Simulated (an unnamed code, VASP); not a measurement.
**Cross-check of Cs2InAgCl6 between VASP and the unnamed code**

Aim: how closely do two programs agree when they are given the same cell, functional and k mesh? Of the first pair: The two relaxations start from unlike cells of this crystal (the structure described is the unnamed code's start), so only their ends are compared.

Method: plane waves, with VASP 6.6.1 beside it; BLYP with D3(BJ) and PBE with D3(BJ), in the unnamed code.

### 1. Starting point

The structure is cubic, space group Fm-3m (No. 225). The conventional cell has a = 10.469 Å, b = 10.469 Å, c = 10.469 Å, α = 90.00°, β = 90.00°, γ = 90.00°. Nearest to Cs lie 12 Cl at 3.70 Å. Nearest to In lie 6 Cl at 2.51 Å. Nearest to Ag lie 6 Cl at 2.72 Å. Nearest to Cl lie 1 In at 2.51 Å and 1 Ag at 2.72 Å and 4 Cs at 3.70 Å. Farther neighbours and most contacts between anions are not listed.

### 2. The unnamed code: relaxation of cell and atoms, BLYP with D3(BJ)

The unnamed code runs on its default PAW (the set named soft_2) files.

The relaxed volume is the usual yardstick between codes: in a stiff, nearly cubic crystal its relative difference is about their pressure difference at one cell divided by the bulk modulus.

The input, input.yaml:

```yaml
crystal:
  lattice:
    - [0.0, 5.2345, 5.2345]
    - [5.2345, 0.0, 5.2345]
    - [5.2345, 5.2345, 0.0]
  atoms:
    - { symbol: Cs, position: [0.25, 0.25, 0.25] }
    - { symbol: Cs, position: [0.75, 0.75, 0.75] }
    - { symbol: In, position: [0.0, 0.0, 0.0] }
    - { symbol: Ag, position: [0.5, 0.5, 0.5] }
    - { symbol: Cl, position: [0.76021, 0.23979, 0.23979] }
    - { symbol: Cl, position: [0.23979, 0.76021, 0.23979] }
    - { symbol: Cl, position: [0.23979, 0.76021, 0.76021] }
    - { symbol: Cl, position: [0.76021, 0.23979, 0.76021] }
    - { symbol: Cl, position: [0.23979, 0.23979, 0.76021] }
    - { symbol: Cl, position: [0.76021, 0.76021, 0.23979] }
kpoints:
  mp_grid: { grid: [4, 4, 4] }
hamiltonian:
  xc: blyp
  dispersion: d3bj
scf:
  occupations: { method: gaussian, width: 0.02 }
output:
  forces: true
  stress: true
  eigenvalues: true
relax:
  adjacent_minimum: "off"
  f_tol: 0.005
  max_steps: 60
  cell: { stress_tol: 0.03 }
```

Run with:

```console
dft run input.yaml --threads 8 --pin off --max-ram 16384MiB --backend cpu --events-out ev --progress --plain --runs-dir out
```

Numbers of over 12 decimals in the logs are rounded to 6 here.

Output:

```text
Engine: dft, aarch64-unknown-linux-gnu
Pseudopotentials: kind: paw
Pseudopotential: Cs, paw, valence charge 9, recommended cutoff 420 eV (normal), Cs.paw
Pseudopotential: In, paw, valence charge 13, recommended cutoff 420 eV (normal), In.paw
Pseudopotential: Ag, paw, valence charge 19, recommended cutoff 420 eV (normal), Ag.paw
Pseudopotential: Cl, paw, valence charge 7, recommended cutoff 420 eV (normal), Cl.paw
Functional definition: BLYP
  parameter beta = 0.0042
  parameter a = 0.04918
  parameter b = 0.132
  parameter c = 0.2533
  parameter d = 0.349
  exchange = b88_x(beta = beta)
  correlation = lyp_c(a = a, b = b, c = c, d = d)
Crystal: 10 atoms, lattice volume = 286.850 Å³
Basis set: ecut = 420 eV, 5601 PW (Γ), exchange–correlation on 100×100×100 points (8 copies of the dense FFT grid, shifted against one another)
Bands: 56, of which v1, the nominal top of the filled ones, is band 46 counted from 1 (45 counted from 0)
Symmetry: 48 space group operations
Space group: Fm-3m (ITA 225), of the structure as read, at distance tolerance 6.6e-5 Å
k-points: 8 of 64
Non-local potential: Cs, projectors of the file, l = 0: 3, l = 1: 2, l = 2: 2, l = 3: 2
Non-local potential: In, projectors of the file, l = 0: 2, l = 1: 2, l = 2: 2, l = 3: 2
Non-local potential: Ag, projectors of the file, l = 0: 3, l = 1: 2, l = 2: 2, l = 3: 1
Non-local potential: Cl, projectors of the file, l = 0: 2, l = 1: 2, l = 2: 2
PAW form: soft (Blöchl's): semilocal exchange-correlation on the pseudo side does not see the compensation charge
PAW frozen core: Cs, regenerated for the run's functional, and the local potential with it (the file was generated under x = pbe(κ = 0.804, μ = 0.219515), c = pbe(β = 0.066725))
PAW frozen core: In, regenerated for the run's functional, and the local potential with it (the file was generated under x = pbe(κ = 0.804, μ = 0.219515), c = pbe(β = 0.066725))
PAW frozen core: Ag, regenerated for the run's functional, and the local potential with it (the file was generated under x = pbe(κ = 0.804, μ = 0.219515), c = pbe(β = 0.066725))
PAW frozen core: Cl, regenerated for the run's functional, and the local potential with it (the file was generated under x = pbe(κ = 0.804, μ = 0.219515), c = pbe(β = 0.066725))
PAW one-centre angular grid: Cs, 194 points (default); XC on 64 Gauss nodes
PAW one-centre angular grid: In, 590 points (default); XC on 64 Gauss nodes
PAW one-centre angular grid: Ag, 590 points (default); XC on 64 Gauss nodes
PAW one-centre angular grid: Cl, 110 points (default); XC on 64 Gauss nodes
Initial density: superposition of atomic densities (neutral atoms: chi_scale 0, normalization atom), corrected by the library's trained network
Initial wavefunctions: pseudopotential atomic-orbital guess
Functional: x = b88, c = lyp
SCF iter   1: F=—  HF=-31125.018209 eV  |F-HF|=—  |Δ(HF+E_count)|=         —  Δρ=4.90e-3  dr2=6.57e-2  ethr=1.77e-3  ⟨swp⟩=10.1  Hψ=2069  notcnv=0  defer=1
preconditioner: auto → Resta (q_TF=auto, 2.257 Å⁻¹)  ε∞=3.4  [insulator: Δε(μ)=1.154 eV  Ē_g=12.904 eV  σ=0.020 eV  W_gap=1.00  n_scr=58 (ndim 8)  ℏωp=20.1 eV  f_vac=0.035  D(μ)=0.00/eV (n_scr^D=0)  ε∞_Penn≈3.4]
SCF iter   2: F=—  HF=-31124.998956 eV  |F-HF|=—  |Δ(HF+E_count)|=   1.93e-2  Δρ=1.64e-3  dr2=5.00e-3  ethr=7.14e-5  ⟨swp⟩=2.9  Hψ=890  notcnv=0  defer=26
SCF iter   3: F=—  HF=-31124.997503 eV  |F-HF|=—  |Δ(HF+E_count)|=   1.45e-3  Δρ=4.53e-4  dr2=3.04e-4  ethr=5.43e-6  ⟨swp⟩=2.0  Hψ=753  notcnv=0  defer=26
SCF iter   4: F=—  HF=-31124.997496 eV  |F-HF|=—  |Δ(HF+E_count)|=   7.91e-6  Δρ=1.44e-4  dr2=5.43e-5  ethr=3.30e-7  ⟨swp⟩=2.0  Hψ=782  notcnv=0  defer=26
SCF iter   5: F=—  HF=-31124.997358 eV  |F-HF|=—  |Δ(HF+E_count)|=   1.38e-4  Δρ=2.94e-5  dr2=2.53e-6  ethr=5.90e-8  ⟨swp⟩=2.0  Hψ=782  notcnv=0  defer=26
SCF iter   6: F=—  HF=-31124.997359 eV  |F-HF|=—  |Δ(HF+E_count)|=   1.02e-6  Δρ=8.77e-6  dr2=3.01e-7  ethr=2.74e-9  ⟨swp⟩=2.0  Hψ=694  notcnv=0  defer=26
SCF iter   7: F=-31124.997359 eV  HF=-31124.997359 eV  |F-HF|=1.33e-9  |Δ(HF+E_count)|=   1.56e-7  Δρ=1.79e-6  dr2=1.22e-8  ethr=1.09e-10  ⟨swp⟩=12.0  Hψ=2058  notcnv=0
SCF 1 converged in 7 iterations: F = -31124.997359 eV  dr2 = 1.22e-8
  greatest PAW one-centre occupation: 1.001 electrons in one spin orbital (limit 2), on the Ag atom at site 3 (counted from 0), in its partial waves of l = 0
relax step   1: F+E_penalty+E_count = -31124.99735914 eV  Δ(F+E_penalty+E_count) = +0.000e0 eV  max|allowed force component| = 4.499e-1 eV/Å  Δτ_max = 0.0000 Å  P = +1.373 GPa  Ω = 286.850 Å³  (7 SCF iters, dr2 threshold 1.00e-7 eV, accepted)
[...]
relax step   3: F+E_penalty+E_count = -31125.07008098 eV  Δ(F+E_penalty+E_count) = -7.204e-3 eV  max|allowed force component| = 2.173e-2 eV/Å  Δτ_max = 0.0139 Å  P = +0.047 GPa  Ω = 293.902 Å³  energy of the carried Pulay correction = -5.363e-4 eV  (5 SCF iters, dr2 threshold 1.00e-6 eV, accepted)
[...]
relax step   4: F+E_penalty+E_count = -31125.07033128 eV  Δ(F+E_penalty+E_count) = -2.503e-4 eV  max|allowed force component| = 4.025e-4 eV/Å  Δτ_max = 0.0029 Å  P = +0.013 GPa  Ω = 294.467 Å³  energy of the carried Pulay correction = -5.787e-4 eV  (5 SCF iters, dr2 threshold 2.95e-8 eV, accepted)
[...]
relax step   5: F+E_penalty+E_count = -31125.07085128 eV  Δ(F+E_penalty+E_count) = -5.200e-4 eV  max|allowed force component| = 2.325e-4 eV/Å  Δτ_max = 0.0000 Å  P = +0.012 GPa  Ω = 294.467 Å³  stress off target by 1.15e-2 GPa  SCF on the basis re-selected at this cell (its energy is not comparable with the rows above)  (6 SCF iters)
basis re-selected at this cell: Δ(F+E_penalty+E_count) = -5.200e-4 eV, ΔP = -0.002 GPa vs the last step (what re-selecting the basis moved, of the pressure what is left beyond the Pulay correction that the steps carried, after the strain that the cell walked since its last selection, with what the two solves' SCF thresholds leave and, on support functions, any second-order correction that the steps lacked; it is no m [...]
SCF converged after 6 iterations
Free energy (F): -31125.070851 eV
Harris-Foulkes:  -31125.070851 eV  (|F-HF|=0.00e0)
Internal energy: -31125.070851 eV  (E = F + TS)
E sigma→0 (E₀):  -31125.070851 eV
Fermi energy:    4.644900 eV
--- Per-component energies (eV) ---
  E_band       = -664.823970
  E_kinetic    = 2029.690959
  E_local      = -7683.348221  (includes V_loc(G=0)·N_el)
  E_nonlocal   = 687.360687
  E_hartree    = 3171.801218
  E_xc         = -1375.047931
  E_vxc        = -1295.055080  (∫ρ·V_xc dr)
  E_paw        = -22269.307687  (= ΣΔE_a)
  E_vpaw       = -747.075580  (= ΣTr[D̂ρ^β])
  E_aug_tail   = 0.000882  (compensation charges beyond the density's cutoff)
  E_ewald      = -5681.233480
  E_disp       = -5.163035  (pairwise vdW)
  E_core_change = 0.175755  (= ΣΔE_core)
  E_smearing   = -0.000000  (= −TS)
  E_closure    = -0.000000  (closes the sum)
  Σ components = -31125.070851   (vs F -31125.070851, Δ=0.00e0)
--- Forces (eV/Å), atoms counted from 1 ---
  atom   1  Cs    -0.00000000     0.00000000     0.00000000
  atom   2  Cs     0.00000000    -0.00000000    -0.00000000
  atom   3  In     0.00000000    -0.00000000    -0.00000000
  atom   4  Ag     0.00000000    -0.00000000    -0.00000000
  atom   5  Cl     0.00023250    -0.00000000     0.00000000
  atom   6  Cl     0.00000000     0.00023250     0.00000000
  atom   7  Cl    -0.00023250     0.00000000     0.00000000
  atom   8  Cl    -0.00000000    -0.00023250    -0.00000000
  atom   9  Cl     0.00000000    -0.00000000     0.00023250
  atom  10  Cl    -0.00000000     0.00000000    -0.00023250
  max |Σ_I F_I| component: 1.43e-17 eV/Å
--- Stress (GPa, compression-positive) ---
        0.011503       0.000000      -0.000000
       -0.000000       0.011503       0.000000
       -0.000000      -0.000000       0.011503
  P = ⅓ Tr σ = 0.0115 GPa (0.115 kbar)
--- Band table (eV; the first three rows and the last of 8) ---
  k-point 0: bands = [... 42 lower, 3.2776, 3.2776, 4.2063, 4.2063, 5.0831, 9.4443, 9.4900, 9.4900, ... 6 higher]
  k-point 1: bands = [... 42 lower, 3.1229, 3.1904, 3.9280, 3.9280, 5.8129, 8.9872, 9.9552, 10.1161, ... 6 higher]
  k-point 2: bands = [... 42 lower, 3.0727, 3.0727, 3.6860, 3.6860, 6.7468, 8.0998, 10.6408, 10.8329, ... 6 higher]
  k-point 7: bands = [... 42 lower, 3.1548, 3.2341, 3.3464, 3.8026, 7.4817, 8.9354, 10.9214, 10.9214, ... 6 higher]
--- Relaxed structure (4 steps of the walk, 4 accepted, 1 SCFs on fresh bases) ---
  F+E_penalty+E_count = -31125.07085128 eV   max|allowed force component| = 2.325e-4 eV/Å   (the final SCF, on the basis selected at the relaxed cell)
  cell:  # Å, volume = 294.4668 Å³
    - [0, 5.280424, 5.280424]
    - [5.280424, 0, 5.280424]
    - [5.280424, 5.280424, 0]
  atoms:
    - { symbol: Cs, position: [0.25, 0.25, 0.25] }
    - { symbol: Cs, position: [0.75, 0.75, 0.75] }
    - { symbol: In, position: [-7.953646656498882e-19, -1.32560777608314e-19, 2.651215552166294e-19] }
    - { symbol: Ag, position: [0.5, 0.5, 0.5] }
    - { symbol: Cl, position: [0.757130, 0.242870, 0.242870] }
    - { symbol: Cl, position: [0.242870, 0.757130, 0.242870] }
    - { symbol: Cl, position: [0.242870, 0.757130, 0.757130] }
    - { symbol: Cl, position: [0.757130, 0.242870, 0.757130] }
    - { symbol: Cl, position: [0.242870, 0.242870, 0.757130] }
    - { symbol: Cl, position: [0.757130, 0.757130, 0.242870] }
```

It took 6.2 s on 8 threads of Arm Neoverse V2, shared host; peak memory 1.1 GiB.

(Continued in part 2 of 2.)

[Lines on the potential files, build, host, timing and source positions are cut from VASP's logs without a mark.]

[Logs are printed without paths, hosts, clocks, repeated set-up lines and the standing remarks that a program may print on its own settings, such as how far it seeks lower states.]

[Hosts, paths, dates, database ids (printed as entryN), source tags and the programs' standing remarks are cut or masked in the printed files.]

[VASP runs that did not converge can be left out without a line of their own.]
